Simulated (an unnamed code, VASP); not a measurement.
# CdS (Greenockite) in two plane-wave programs

Wanted: the spread between two codes on one cell, functional and k mesh. The cell is taken from a series of runs on this material, whose earlier steps may have relaxed, scaled, displaced or heated it; both programs get it as it stands.

Program: the unnamed code. Level of theory: plane waves, with VASP 6.6.1 beside it; HSE06, spin-orbit coupling. Results are calculated unless marked as measured.

## (1) The structure

Symmetry: P6_3mc, No. 186, hexagonal system. The conventional cell has a = 4.137 Å, b = 4.137 Å, c = 6.714 Å, α = 90.00°, β = 90.00°, γ = 120.00°. Nearest to Cd lie 4 S at 2.52 to 2.53 Å. S has 4 Cd at 2.52 to 2.53 Å nearest. Farther neighbours and most contacts between anions are not listed.

As a file:

```cif
data_structure
_symmetry_space_group_name_H-M 'P 1'
_symmetry_Int_Tables_number 1
_cell_length_a 4.1370
_cell_length_b 4.1370
_cell_length_c 6.7144
_cell_angle_alpha 90.000
_cell_angle_beta 90.000
_cell_angle_gamma 120.000
_cell_volume 99.52
loop_
_atom_site_label
_atom_site_type_symbol
_atom_site_fract_x
_atom_site_fract_y
_atom_site_fract_z
_atom_site_occupancy
Cd1 Cd 0.66667 0.33333 0.00000 1
Cd2 Cd 0.33333 0.66667 0.50000 1
S3 S 0.66667 0.33333 0.37500 1
S4 S 0.33333 0.66667 0.87500 1
```

## (2) the unnamed code: single point, HSE06, spin-orbit coupling

The unnamed code runs on its fully relativistic PAW (standard-fr) files.

With cell and atoms fixed, the geometry can't cause a difference; cores, projectors, grids and the points listed under the comparison can.

The input, input.yaml:

```yaml
crystal:
  lattice:
    - [4.137, 0.0, 0.0]
    - [-2.0685, 3.5827470955, 0.0]
    - [0.0, 0.0, 6.7144]
  atoms:
    - { symbol: Cd, position: [0.6666666667, 0.3333333333, 0.0] }
    - { symbol: Cd, position: [0.3333333333, 0.6666666667, 0.5] }
    - { symbol: S, position: [0.6666666667, 0.3333333333, 0.375] }
    - { symbol: S, position: [0.3333333333, 0.6666666667, 0.875] }
kpoints:
  mp_grid: { grid: [6, 6, 2] }
  band_path:
    path:
      - [0.0, 0.0, 0.0]
      - [0.5, 0.0, 0.0]
      - [0.33333333, 0.33333333, 0.0]
      - [0.0, 0.0, 0.5]
      - [0.5, 0.0, 0.5]
      - [0.33333333, 0.33333333, 0.5]
    npoints: 1
hamiltonian:
  xc: hse06
scf:
  occupations: { method: fixed }
  n_extra_bands: 10
magnetization:
  noncollinear: true
  spin_orbit: true
output:
  eigenvalues: true
```

On the command line:

```console
> dft run input.yaml --threads 3 --pin off --max-ram 92160MiB --backend cuda --events-out ev --progress --plain --runs-dir out --devices 1 --max-vram 13GiB
```

Numbers of over 12 decimals in the logs are rounded to 6 here.

What it wrote:

```text
scf.n_extra_bands = 10 over 52 filled bands (N_el = 52.0): the run solves 62 bands
GPUs: using 1 of 1 available (devices: 1).
Engine: dft, x86_64-unknown-linux-gnu
Pseudopotentials: kind: paw_fr
Pseudopotential: Cd, paw_fr, valence charge 20, recommended cutoff 420 eV (normal), Cd.paw#standard-fr
Pseudopotential: S, paw_fr, valence charge 6, recommended cutoff 420 eV (normal), S.paw#standard-fr
Functional definition: HSE06
  parameter a = 0.25
  parameter omega = 0.11/bohr
  exchange = pbe_x - a*pbe_x_sr(omega) + a*exact_x_sr(omega)
  correlation = pbe_c
davidson cushion auto → on  (no smearing: the cushion is to keep the highest requested band from converging to the state above it; pin scf.eigensolver.cushion to override)
non-collinear run that drives no moment, with spin-orbit: no starting moment large enough to seed its density (crystal.atoms[].spin), no starting occupations that ask for one, no magnetisation constraint and no magnetic field, so the semilocal B_xc is pinned to zero
device memory: the entry about to start is reckoned to put 3.3 GiB on a device that reports 41.8 GiB free (of which the cap on the GPU budget leaves the run 13.0 GiB)
GPU FFT provider: cuFFT
GPU libraries: cuBLAS 13.8.2, cuFFT 12.4.0, cuSOLVER 12.3.4
Crystal: 4 atoms, lattice volume = 99.520 Å³
Basis set: ecut = 420 eV, 1943 PW (Γ)
Bands: 62, of which v1, the nominal top of the filled ones, is band 52 counted from 1 (51 counted from 0)
Symmetry: 12 space group operations + 12 with time reversal
Magnetic group: BNS 186.204 (UNI 1434), of the structure as read, at distance tolerance 4.6e-5 Å
k-points: 14 of 72
Projection manifold: j_resolved (fully-relativistic pseudo-atomic orbitals)
Non-local potential: Cd, projectors of the file, l = 0: 3, l = 1: 4, l = 2: 4, l = 3: 2
Non-local potential: S, projectors of the file, l = 0: 2, l = 1: 4, l = 2: 4
PAW form: soft (Blöchl's): semilocal exchange-correlation on the pseudo side does not see the compensation charge
PAW frozen core: Cd, regenerated for the run's functional, and the local potential with it (the file was generated under x = pbe(κ = 0.804, μ = 0.219515), c = pbe(β = 0.066725))
PAW frozen core: S, regenerated for the run's functional, and the local potential with it (the file was generated under x = pbe(κ = 0.804, μ = 0.219515), c = pbe(β = 0.066725))
PAW one-centre angular grid: Cd, 590 points (default); XC on 96 Gauss nodes
PAW one-centre angular grid: S, 110 points (default); XC on 64 Gauss nodes
Initial density: superposition of atomic densities (chi_scale 0.1, normalization cell, long waves kept (reshape's long-wave potential 0.00 eV rms))
Initial wavefunctions: pseudopotential atomic-orbital guess
GPU buffer pool allocated for 40500 grid points (all kernels)
GPU transforms: local potential and band sums: pruned to the plane-wave sphere, on 27×27×45
Functional: x = pbe(κ = 0.804, μ = 0.219515), c = pbe(β = 0.066725), warm-up for x = pbe(κ = 0.804, μ = 0.219515) + 0.25 (exact − pbe) at short range (hse, ω = 0.207870 Å⁻¹), c = pbe(β = 0.066725); HSE06 as pw.x's `hse` composes it (authors' and Libxc's form: `xc: wpbeh`)
SCF iter   1: F=—  HF=-18321.079801 eV  |F-HF|=—  |Δ(HF+E_count)|=         —  Δρ=2.88e-2  dr2=7.26e-1  dr2_m=0.00e0 (ungated)  ethr=1.00e-1  |M|=0.00e0 ∫|m|=0.00e0 μB  |m|>n=0.0e0 m-floor=0.0e0 τ_xc=0.0e0  β_m=0.30  ⟨swp⟩=6.3  Hψ=3034  notcnv=0
preconditioner: auto → none  [insulator: Δε(μ)=1.391 eV  Ē_g=11.545 eV  n_scr=22 (ndim 8)  ℏωp=22.3 eV  f_vac=0.072]
SCF iter   2: F=—  HF=-18321.013871 eV  |F-HF|=—  |Δ(HF+E_count)|=   6.59e-2  Δρ=1.63e-2  dr2=1.72e-1  dr2_m=0.00e0 (ungated)  ethr=1.40e-3  |M|=0.00e0 ∫|m|=0.00e0 μB  |m|>n=0.0e0 m-floor=0.0e0 τ_xc=0.0e0  β_m=0.42  ⟨swp⟩=5.2  Hψ=2617  notcnv=0  defer=7
SCF iter   3: F=—  HF=-18321.002279 eV  |F-HF|=—  |Δ(HF+E_count)|=   1.16e-2  Δρ=6.32e-3  dr2=2.07e-2  dr2_m=0.00e0 (ungated)  ethr=3.31e-4  |M|=0.00e0 ∫|m|=0.00e0 μB  |m|>n=0.0e0 m-floor=0.0e0 τ_xc=0.0e0  β_m=0.55  ⟨swp⟩=2.4  Hψ=1924  notcnv=0  defer=1
iter 4 solved again at ethr=9.13e-7 eV; its pass at ethr=3.99e-5 eV (dr2=4.75e-4 eV) is discarded
SCF iter   4: F=—  HF=-18321.005469 eV  |F-HF|=—  |Δ(HF+E_count)|=   3.19e-3  Δρ=8.34e-4  dr2=4.70e-4  dr2_m=0.00e0 (ungated)  ethr=9.13e-7  |M|=0.00e0 ∫|m|=0.00e0 μB  |m|>n=0.0e0 m-floor=0.0e0 τ_xc=0.0e0  β_m=0.59  ⟨swp⟩=3.6  Hψ=4430  notcnv=0
SCF iter   5: F=-18321.005426 eV  HF=-18321.005431 eV  |F-HF|=5.73e-6  |Δ(HF+E_count)|=   3.74e-5  Δρ=3.14e-4  dr2=5.51e-5  dr2_m=0.00e0 (ungated)  ethr=9.05e-7  |M|=0.00e0 ∫|m|=0.00e0 μB  |m|>n=0.0e0 m-floor=0.0e0 τ_xc=0.0e0  ⟨swp⟩=3.0  Hψ=2058  notcnv=0
SCF 1 stopped early in 5 iterations: F = -18321.005426 eV  dr2 = 5.51e-5
  greatest PAW one-centre occupation: 1.000 electrons in one spin orbital (limit 2), on the Cd atom at site 1 (counted from 0), in its partial waves of l = 0
device memory: the entry about to start is reckoned to put 4.1 GiB (of the 4.1 GiB reckoned in all, the device holds 0.1 GiB already) on a device that reports 47.3 GiB free (of which the cap on the GPU budget leaves the run 12.9 GiB)
GPU FFT provider: cuFFT
GPU libraries: cuBLAS 13.8.2, cuFFT 12.4.0, cuSOLVER 12.3.4
Projection manifold: j_resolved (fully-relativistic pseudo-atomic orbitals)
[...]
Frozen-core exchange: fock
SCF iter   1: F=—  HF=-18322.526952 eV  |F-HF|=—  |Δ(HF+E_count)|=         —  Δρ=6.43e-3  dr2=3.16e-2  dr2_m=0.00e0 (ungated)  ethr=1.06e-6  |M|=0.00e0 ∫|m|=0.00e0 μB  |m|>n=0.0e0 m-floor=0.0e0 τ_xc=0.0e0  β_m=0.30  ⟨swp⟩=7.4  Hψ=4598  notcnv=0
preconditioner: auto → none  [insulator: Δε(μ)=2.168 eV  Ē_g=13.303 eV  n_scr=22 (ndim 8)  ℏωp=22.3 eV  f_vac=0.125]
SCF iter   2: F=—  HF=-18322.518867 eV  |F-HF|=—  |Δ(HF+E_count)|=   8.08e-3  Δρ=2.23e-3  dr2=4.31e-3  dr2_m=0.00e0 (ungated)  ethr=1.06e-6  |M|=0.00e0 ∫|m|=0.00e0 μB  |m|>n=0.0e0 m-floor=0.0e0 τ_xc=0.0e0  β_m=0.43  ⟨swp⟩=4.0  Hψ=3311  notcnv=0
SCF iter   3: F=—  HF=-18322.532953 eV  |F-HF|=—  |Δ(HF+E_count)|=   1.41e-2  Δρ=1.44e-3  dr2=1.36e-3  dr2_m=0.00e0 (ungated)  ethr=1.06e-6  |M|=0.00e0 ∫|m|=0.00e0 μB  |m|>n=0.0e0 m-floor=0.0e0 τ_xc=0.0e0  β_m=0.43  ⟨swp⟩=4.1  Hψ=3100  notcnv=0
SCF iter   4: F=—  HF=-18322.532700 eV  |F-HF|=—  |Δ(HF+E_count)|=   2.53e-4  Δρ=4.36e-4  dr2=1.28e-4  dr2_m=0.00e0 (ungated)  ethr=1.06e-6  |M|=0.00e0 ∫|m|=0.00e0 μB  |m|>n=0.0e0 m-floor=0.0e0 τ_xc=0.0e0  β_m=0.55  ⟨swp⟩=3.0  Hψ=2280  notcnv=0
SCF iter   5: F=-18322.532929 eV  HF=-18322.532934 eV  |F-HF|=5.04e-6  |Δ(HF+E_count)|=   2.33e-4  Δρ=1.05e-4  dr2=1.45e-5  dr2_m=0.00e0 (ungated)  ethr=1.85e-7  |M|=0.00e0 ∫|m|=0.00e0 μB  |m|>n=0.0e0 m-floor=0.0e0 τ_xc=0.0e0  ⟨swp⟩=3.9  Hψ=2331  notcnv=0
SCF 2 stopped early in 5 iterations: F = -18322.532929 eV  dr2 = 1.45e-5
  greatest PAW one-centre occupation: 1.000 electrons in one spin orbital (limit 2), on the Cd atom at site 0 (counted from 0), in its partial waves of l = 0
hybrid outer 1: dexx = +1.657e-2 eV, tail = 7.19e-5 eV
GPU FFT provider: cuFFT
GPU libraries: cuBLAS 13.8.2, cuFFT 12.4.0, cuSOLVER 12.3.4
Projection manifold: j_resolved (fully-relativistic pseudo-atomic orbitals)
GPU buffer pool allocated for 40500 grid points (all kernels)
GPU transforms: local potential and band sums: pruned to the plane-wave sphere, on 27×27×45
Exchange kernel: α = 0.2500, screened, ω = 0.2079 Å⁻¹, Wigner–Seitz truncation, v(0) = 1033.8021 eV·Å³, q-mesh 6×6×2, nearest image of the exchange supercell L = 13.43 Å, pair-density grid 20×20×30, without the augmentation charges, whose exchange is taken in its separable form by FFT convolution over the k-point mesh (sized by the pseudopotential files, 24×24×45 at the most), smooth part of the exact exchange by density-matrix convolution in up to 5.23 GiB of GPU memory as planned if the GPU has room (build and FFT work areas not counted)
Frozen-core exchange: fock
SCF iter   1: F=—  HF=-18322.532999 eV  |F-HF|=—  |Δ(HF+E_count)|=         —  Δρ=4.20e-5  dr2=1.05e-6  dr2_m=0.00e0 (ungated)  ethr=6.92e-7  |M|=0.00e0 ∫|m|=0.00e0 μB  |m|>n=0.0e0 m-floor=0.0e0 τ_xc=0.0e0  β_m=0.30  ⟨swp⟩=3.0  Hψ=2078  notcnv=0
preconditioner: auto → none  [insulator: Δε(μ)=2.223 eV  Ē_g=13.252 eV  n_scr=22 (ndim 8)  ℏωp=22.3 eV  f_vac=0.130]
SCF iter   2: F=—  HF=-18322.532999 eV  |F-HF|=—  |Δ(HF+E_count)|=   1.94e-8  Δρ=2.38e-5  dr2=2.77e-7  dr2_m=0.00e0 (ungated)  ethr=1.95e-9  |M|=0.00e0 ∫|m|=0.00e0 μB  |m|>n=0.0e0 m-floor=0.0e0 τ_xc=0.0e0  β_m=0.63  ⟨swp⟩=4.1  Hψ=2760  notcnv=0
SCF iter   3: F=—  HF=-18322.532999 eV  |F-HF|=—  |Δ(HF+E_count)|=   4.20e-9  Δρ=1.22e-5  dr2=1.50e-7  dr2_m=0.00e0 (ungated)  ethr=4.58e-10  |M|=0.00e0 ∫|m|=0.00e0 μB  |m|>n=0.0e0 m-floor=0.0e0 τ_xc=0.0e0  β_m=0.58  ⟨swp⟩=3.4  Hψ=2575  notcnv=0
iter 4 solved again at ethr=1.65e-11 eV; its pass at ethr=2.14e-10 eV (dr2=8.59e-9 eV) is discarded
SCF iter   4: F=-18322.532999 eV  HF=-18322.532999 eV  |F-HF|=7.93e-9  |Δ(HF+E_count)|=   4.60e-8  Δρ=3.34e-6  dr2=5.83e-8  dr2_m=0.00e0 (ungated)  ethr=1.65e-11  |M|=0.00e0 ∫|m|=0.00e0 μB  |m|>n=0.0e0 m-floor=0.0e0 τ_xc=0.0e0  ⟨swp⟩=2.0  Hψ=4127  notcnv=0
SCF 3 converged in 4 iterations: F = -18322.532999 eV  dr2 = 5.83e-8
hybrid outer 2: dexx = +5.543e-7 eV, tail = 1.59e-7 eV, Δε = 3.31e-3 eV (about 2.11e-4 eV left of the loop's levels)
device memory: the entry about to start is reckoned to put 1.3 GiB on a device that reports 42.2 GiB free (of which the cap on the GPU budget leaves the run 13.0 GiB)
NSCF: frozen V_eff on 6 k-points
hybrid SCF converged: 2 outer / 9 inner (+5 warm-up), last move |dexx| = 5.54e-7 eV, tail = 1.59e-7 eV
Magnetization: |M| = 0.0000 μB,  M = (+0.0000, +0.0000, +0.0000) μB
Absolute magnetization: 0.0000 μB (∫|m|)
  site 0: m = (+0.0000, +0.0000, +0.0000) μB, |m| = 0.0000 μB  (R = 1.04 Å)
  site 1: m = (+0.0000, +0.0000, +0.0000) μB, |m| = 0.0000 μB  (R = 1.04 Å)
  site 2: m = (+0.0000, +0.0000, +0.0000) μB, |m| = 0.0000 μB  (R = 1.04 Å)
  site 3: m = (+0.0000, +0.0000, +0.0000) μB, |m| = 0.0000 μB  (R = 1.04 Å)
Free energy (F): -18322.533000 eV
Frozen-core exchange: fock
Harris-Foulkes:  -18322.533000 eV  (|F-HF|=7.93e-9)
Internal energy: -18322.533000 eV  (E = F + TS)
E sigma→0 (E₀):  -18322.533000 eV
Fermi energy:    6.244054 eV
--- Per-component energies (eV) ---
  E_band       = -1143.484346
  E_kinetic    = 1225.786530
  E_local      = -8048.633416  (includes V_loc(G=0)·N_el)
  E_nonlocal   = 121.896908
  E_hartree    = 3701.728431
  E_xc         = -438.115835
  E_vxc        = -491.529884  (∫ρ·V_xc dr)
  E_exx        = -199.300270  (= α·E_x^exact, valence–valence)
  E_paw        = -9284.828016  (= ΣΔE_a)
  E_vpaw       = -955.870739  (= ΣTr[D̂ρ^β])
  E_aug_tail   = 0.000032  (compensation charges beyond the density's cutoff)
  E_ewald      = -5399.695785
  E_core_change = -1.371579  (= ΣΔE_core)
  E_smearing   = -0.000000  (= −TS)
  E_closure    = -0.000000  (closes the sum)
  Σ components = -18322.533000   (vs F -18322.533000, Δ=0.00e0)
--- Band table (eV; the first three rows and the last of 14) ---
  k-point 0: bands = [... 48 lower, 6.2236, 6.2236, 6.2441, 6.2441, 8.4664, 8.4664, 10.1120, 10.1120, ... 6 higher]
  k-point 1: bands = [... 48 lower, 5.8195, 5.8195, 5.8195, 5.8195, 10.1593, 10.1593, 10.1593, 10.1593, ... 6 higher]
  k-point 2: bands = [... 48 lower, 5.9347, 5.9677, 6.0204, 6.0419, 9.5763, 9.5887, 11.0039, 11.0148, ... 6 higher]
  k-point 13: bands = [... 48 lower, 5.0130, 5.0130, 5.0271, 5.0271, 11.7578, 11.7578, 11.8020, 11.8020, ... 6 higher]
```

Wall time 47 s (1 × NVIDIA H100 80GB HBM3 (shared by up to 6 runs) with 3 threads of AMD EPYC 7R13 (Zen 3), shared host); peak memory 1.8 GiB.

Reading the cycles: dr2 is the Hartree energy of the density residual (eV), the measure of convergence; HF is the Harris–Foulkes estimate of the energy, which meets the free energy F at convergence.

(Continued in part 2 of 2.)

[Lines on the potential files, build, host, timing and source positions are cut from VASP's logs without a mark.]

[Logs are printed without paths, hosts, clocks, repeated set-up lines and the standing remarks that a program may print on its own settings, such as how far it seeks lower states.]

[Hosts, paths, dates, database ids (printed as entryN), source tags and the programs' standing remarks are cut or masked in the printed files.]

[VASP runs that did not converge can be left out without a line of their own.]
